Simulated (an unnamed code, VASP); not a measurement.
**InTe: VASP beside the unnamed code**

Wanted: the spread between two codes on one cell, functional and k mesh. The cell is taken from a series of runs on this material, whose earlier steps may have relaxed, scaled, displaced or heated it; both programs get it as it stands.

Calculated with the unnamed code; plane waves, with VASP 6.6.1 beside it; PBEsol.

## 1. The structure

It takes space group Fm-3m (No. 225, cubic). The conventional cell has a = 6.157 Å, b = 6.157 Å, c = 6.157 Å, α = 90.00°, β = 90.00°, γ = 90.00°. In has 6 Te at 3.08 Å nearest. Nearest to Te lie 6 In at 3.08 Å. Farther neighbours and most contacts between anions are not listed.

As a file:

```
In Te
1.0
     0.00000    3.07840    3.07840
     3.07840    0.00000    3.07840
     3.07840    3.07840    0.00000
In Te
1 1
Direct
  0.00000 0.00000 0.00000
  0.50000 0.50000 0.50000
```

## 2. VASP: zone-centre phonons, PBEsol

Second derivatives magnify differences that forces hide, and they need a tight electronic threshold.

Lines of VASP's logs that name or quote its potential files are left out.

The input, INCAR:

```
SYSTEM = InTe
PREC = Accurate
ENCUT = 500
EDIFF = 1E-08
NELM = 120
ISMEAR = 1
SIGMA = 0.2
LREAL = .FALSE.
ALGO = Normal
GGA = PS
NBANDS = 15
LORBIT = 11
LWAVE = .FALSE.
LCHARG = .FALSE.
ISIF = 2
IBRION = 8
LASPH = .TRUE.
GGA_COMPAT = .FALSE.
KPAR = 2
```

The input, POSCAR:

```
InTe
1.0
    0.0000000000      3.0783970598      3.0783970598
    3.0783970598      0.0000000000      3.0783970598
    3.0783970598      3.0783970598      0.0000000000
In Te
1 1
Direct
    0.0000000000      0.0000000000      0.0000000000
    0.5000000000      0.5000000000      0.5000000000
```

The input, KPOINTS:

```
Automatic mesh
0
Gamma
12 12 12
0 0 0
```

Potentials, in the order of the species: In_d and Te (PBE family, release 64).

The run is started by

```bash
mpirun -np 2 vasp_std
```

Numbers of over 12 decimals in the logs are rounded to 6 here.

The program printed:

```text
[banner, memory and clock lines left out]
running    2 mpi-ranks, on    1 nodes
 distrk:  each k-point on    1 cores,    2 groups
 distr:  one band on    1 cores,    1 groups

 POSCAR found type information on POSCAR InTe
 POSCAR found :  2 types and       2 ions
|                                                                             |
|               ----> ADVICE to this user running VASP <----                  |
|                                                                             |
|     You enforced a specific xc type in the INCAR file but a different       |
|     [... a line on the potential file left out ...]
|     I HOPE YOU KNOW WHAT YOU ARE DOING!                                     |
|                                                                             |

 LDA part: xc-table for (Slater+PW92), standard interpolation
 POSCAR, INCAR and KPOINTS ok, starting setup
 FFT: planning ... GRIDC
 FFT: planning ... GRID_SOFT
 FFT: planning ... GRID
 WAVECAR not read
 entering main loop
       N       E                     dE             d eps       ncg     rms          rms(c)
DAV:   1     0.116110972158E+03    0.11611E+03   -0.82402E+03  2174   0.127E+03
DAV:   2     0.388854138567E+00   -0.11572E+03   -0.11236E+03  2342   0.305E+02
DAV:   3    -0.695339862558E+01   -0.73423E+01   -0.72706E+01  2818   0.768E+01
DAV:   4    -0.715185905524E+01   -0.19846E+00   -0.19841E+00  2817   0.137E+01
DAV:   5    -0.715855874719E+01   -0.66997E-02   -0.66996E-02  3147   0.208E+00    0.537E+00
DAV:   6    -0.709395979262E+01    0.64599E-01   -0.12698E-01  3011   0.645E+00    0.318E+00
DAV:   7    -0.708924899083E+01    0.47108E-02   -0.40742E-02  3156   0.263E+00    0.745E-01
DAV:   8    -0.708859347430E+01    0.65552E-03   -0.56747E-03  3016   0.115E+00    0.141E-01
DAV:   9    -0.708863383518E+01   -0.40361E-04   -0.31903E-04  2954   0.211E-01    0.658E-02
DAV:  10    -0.708863982558E+01   -0.59904E-05   -0.15836E-05  2965   0.338E-02    0.406E-02
DAV:  11    -0.708864008230E+01   -0.25673E-06   -0.35106E-06  2678   0.229E-02    0.106E-02
DAV:  12    -0.708864027408E+01   -0.19178E-06   -0.30446E-07  2967   0.897E-03    0.172E-03
DAV:  13    -0.708864012149E+01    0.15259E-06   -0.51622E-08  2539   0.179E-03    0.140E-03
DAV:  14    -0.708864017020E+01   -0.48710E-07   -0.29837E-09  1829   0.360E-04    0.624E-04
DAV:  15    -0.708864020119E+01   -0.30989E-07   -0.11829E-09  1521   0.277E-04    0.390E-04
DAV:  16    -0.708864019899E+01    0.21960E-08   -0.37809E-10  1472   0.248E-04
   1 F= -.70886402E+01 E0= -.70890353E+01  d E =0.118527E-02
 Linear response reoptimize wavefunctions to high precision
DAV:   1    -0.708864019831E+01    0.68803E-09   -0.85734E-11  1661   0.801E-05
DAV:   2    -0.708864019833E+01   -0.20464E-10   -0.18225E-11  1451   0.552E-05
 Linear response DOF=           2
 Linear response progress:
  Degree of freedom:   1/  2
       N       E                     dE             d eps       ncg     rms          rms(c)
RMM:   1    -0.234491336788E+00   -0.23449E+00   -0.14257E-01  6682   0.462E+00
RMM:   2    -0.236650493258E+00   -0.21592E-02   -0.86584E-03  8039   0.878E-01    0.834E-02
RMM:   3    -0.236524689101E+00    0.12580E-03   -0.94380E-04  8809   0.251E-01    0.452E-02
RMM:   4    -0.236279729459E+00    0.24496E-03   -0.67329E-05  8868   0.769E-02    0.173E-02
RMM:   5    -0.236210836705E+00    0.68893E-04   -0.11973E-05  8975   0.280E-02    0.449E-03
RMM:   6    -0.236211893878E+00   -0.10572E-05   -0.21566E-06  9445   0.108E-02    0.201E-03
RMM:   7    -0.236226778875E+00   -0.14885E-04   -0.36804E-07  9156   0.364E-03    0.555E-04
RMM:   8    -0.236218069113E+00    0.87098E-05   -0.60376E-08  9007   0.161E-03    0.304E-04
RMM:   9    -0.236217845815E+00    0.22330E-06   -0.28739E-08  9640   0.633E-04    0.293E-04
RMM:  10    -0.236218371424E+00   -0.52561E-06    0.97009E-08  9370   0.299E-04    0.328E-04
RMM:  11    -0.236216821704E+00    0.15497E-05    0.54500E-08  9215   0.197E-04    0.526E-04
RMM:  12    -0.236217694892E+00   -0.87319E-06    0.43778E-08  8654   0.114E-04    0.222E-04
RMM:  13    -0.236217951001E+00   -0.25611E-06    0.29159E-08  9795   0.682E-05    0.114E-04
RMM:  14    -0.236218163369E+00   -0.21237E-06    0.19415E-08  9687   0.488E-05    0.207E-05
RMM:  15    -0.236218224707E+00   -0.61338E-07    0.10758E-08  9781   0.363E-05    0.390E-06
RMM:  16    -0.236218219969E+00    0.47382E-08    0.67457E-09  7660   0.308E-05    0.124E-06
 first order change of Fermi-energy  -0.18711E-03
 force on displaced ion       1 direction 1 :  -1.897   0.000   0.000
 Linear response progress:
  Degree of freedom:   2/  2
       N       E                     dE             d eps       ncg     rms          rms(c)
RMM:   1    -0.473674692277E-01   -0.47367E-01    0.59872E-02 10025   0.103E+00
RMM:   2    -0.460281030500E-01    0.13394E-02   -0.78286E-04  8531   0.359E-01    0.652E-02
RMM:   3    -0.464397870035E-01   -0.41168E-03   -0.84811E-04  9046   0.149E-01    0.457E-02
RMM:   4    -0.465438673688E-01   -0.10408E-03   -0.71236E-05  9039   0.522E-02    0.305E-02
RMM:   5    -0.466255988002E-01   -0.81731E-04   -0.10089E-05  8820   0.214E-02    0.427E-03
RMM:   6    -0.466217150296E-01    0.38838E-05   -0.83087E-07  9428   0.574E-03    0.271E-03
RMM:   7    -0.466188590963E-01    0.28559E-05   -0.10963E-07  9060   0.195E-03    0.835E-04
RMM:   8    -0.466183226071E-01    0.53649E-06   -0.20842E-08  9379   0.682E-04    0.149E-04
RMM:   9    -0.466183975689E-01   -0.74962E-07    0.11036E-07  9712   0.258E-04    0.954E-05
RMM:  10    -0.466184458456E-01   -0.48277E-07    0.96655E-08  9576   0.955E-05    0.113E-05
RMM:  11    -0.466185379350E-01   -0.92089E-07   -0.11389E-07  9666   0.425E-05    0.128E-05
RMM:  12    -0.466185324039E-01    0.55310E-08    0.50086E-09  9154   0.208E-05    0.499E-06
 first order change of Fermi-energy   0.56696E-03
 force on displaced ion       2 direction 1 :  -1.874   0.000   0.000
 Linear response finished
```

OUTCAR, selected parts (step 2):

```text
ion  position               nearest neighbor table
   1  0.000  0.000  0.000-   2 3.08   2 3.08   2 3.08   2 3.08   2 3.08   2 3.08
   2  0.500  0.500  0.500-   1 3.08   1 3.08   1 3.08   1 3.08   1 3.08   1 3.08

  LATTYP: Found a face centered cubic cell.
 ALAT       =     6.1567941196

 Subroutine GETGRP returns: Found 48 space group operations
 (whereof 48 operations were pure point group operations)

The static configuration has the point symmetry O_h .

 Found     72 irreducible k-points:

   k-points           NKPTS =     72   k-points in BZ     NKDIM =     72   number of bands    NBANDS=     15

   dimension x,y,z NGX =    32 NGY =   32 NGZ =   32
   dimension x,y,z NGXF=    64 NGYF=   64 NGZF=   64

   ENCUT  =  500.0 eV  36.75 Ry    6.06 a.u.   7.94  7.94  7.94*2*pi/ulx,y,z

   NELECT =      19.0000    total number of electrons

 k-points in reciprocal lattice and weights: Automatic mesh
   0.00000000  0.00000000  0.00000000       0.001
   0.08333333  0.00000000  0.00000000       0.005
   0.16666667  0.00000000  0.00000000       0.005
   0.25000000  0.00000000  0.00000000       0.005
   0.33333333  0.00000000  0.00000000       0.005
   0.41666667  0.00000000  0.00000000       0.005
   0.50000000  0.00000000  0.00000000       0.002
   0.08333333  0.08333333  0.00000000       0.003
   0.16666667  0.08333333  0.00000000       0.014
[...]
-0.33333333  0.50000000  0.16666667       0.007
  -0.25000000  0.50000000  0.25000000       0.003

 average (electrostatic) potential at core
       1 -94.2776       2 -87.5744

  Total        0.0099313      0.0099313      0.0099313     -0.0000000      0.0000000      0.0000000
  in kB        0.2727181      0.2727181      0.2727181     -0.0000000      0.0000000      0.0000000
  external PRESSURE =       0.2727181 kB  Pullay stress =       0.0000000 kB

  energy-cutoff  :      500.00
  volume of cell :       58.35
      direct lattice vectors                 reciprocal lattice vectors
     0.000000000  3.078397060  3.078397060    -0.162422193  0.162422193  0.162422193
     3.078397060  0.000000000  3.078397060     0.162422193 -0.162422193  0.162422193
     3.078397060  3.078397060  0.000000000     0.162422193  0.162422193 -0.162422193

 POSITION                                       TOTAL-FORCE (eV/Angst)
 -----------------------------------------------------------------------------------
      0.00000      0.00000      0.00000         0.000000      0.000000      0.000000
      3.07840      3.07840      3.07840         0.000000     -0.000000     -0.000000
 -----------------------------------------------------------------------------------
    total drift:                                0.000000     -0.000000     -0.000000

 Eigenvectors and eigenvalues of the dynamical matrix
 ----------------------------------------------------

   1 f  =    2.761723 THz    17.352417 2PiTHz   92.121161 cm-1    11.421563 meV
             X         Y         Z           dx          dy          dz
      0.000000  0.000000  0.000000     0.000000    0.727520    0.000000
      3.078397  3.078397  3.078397     0.000000   -0.686086    0.000000

   2 f  =    2.761723 THz    17.352417 2PiTHz   92.121161 cm-1    11.421563 meV
             X         Y         Z           dx          dy          dz
      0.000000  0.000000  0.000000     0.727520    0.000000    0.000000
      3.078397  3.078397  3.078397    -0.686086    0.000000    0.000000

   3 f  =    2.761723 THz    17.352417 2PiTHz   92.121161 cm-1    11.421563 meV
             X         Y         Z           dx          dy          dz
      0.000000  0.000000  0.000000     0.000000    0.000000    0.727520
      3.078397  3.078397  3.078397     0.000000    0.000000   -0.686086

   4 f/i=    0.008094 THz     0.050856 2PiTHz    0.269988 cm-1     0.033474 meV
             X         Y         Z           dx          dy          dz
      0.000000  0.000000  0.000000    -0.686086    0.000000    0.000000
      3.078397  3.078397  3.078397    -0.727520    0.000000    0.000000

   5 f/i=    0.008094 THz     0.050856 2PiTHz    0.269988 cm-1     0.033474 meV
             X         Y         Z           dx          dy          dz
      0.000000  0.000000  0.000000     0.000000   -0.686086    0.000000
      3.078397  3.078397  3.078397     0.000000   -0.727520    0.000000

   6 f/i=    0.008094 THz     0.050856 2PiTHz    0.269988 cm-1     0.033474 meV
             X         Y         Z           dx          dy          dz
      0.000000  0.000000  0.000000     0.000000    0.000000   -0.686086
      3.078397  3.078397  3.078397     0.000000    0.000000   -0.727520

 ELASTIC MODULI CONTR FROM IONIC RELAXATION (kBar)
 Direction    XX          YY          ZZ          XY          YZ          ZX
 --------------------------------------------------------------------------------
 XX           0.0000      0.0000      0.0000      0.0000      0.0000      0.0000
 YY           0.0000      0.0000      0.0000      0.0000      0.0000      0.0000
 ZZ           0.0000      0.0000      0.0000      0.0000      0.0000      0.0000
 XY           0.0000      0.0000      0.0000      0.0000      0.0000      0.0000
 YZ           0.0000      0.0000      0.0000      0.0000      0.0000      0.0000
 ZX           0.0000      0.0000      0.0000      0.0000      0.0000      0.0000
 --------------------------------------------------------------------------------
```

[end of part 1 of 2]

[Lines on the potential files, build, host, timing and source positions are cut from VASP's logs without a mark.]

[Logs are printed without paths, hosts, clocks, repeated set-up lines and the standing remarks that a program may print on its own settings, such as how far it seeks lower states.]

[Hosts, paths, dates, database ids (printed as entryN), source tags and the programs' standing remarks are cut or masked in the printed files.]

[VASP runs that did not converge can be left out without a line of their own.]
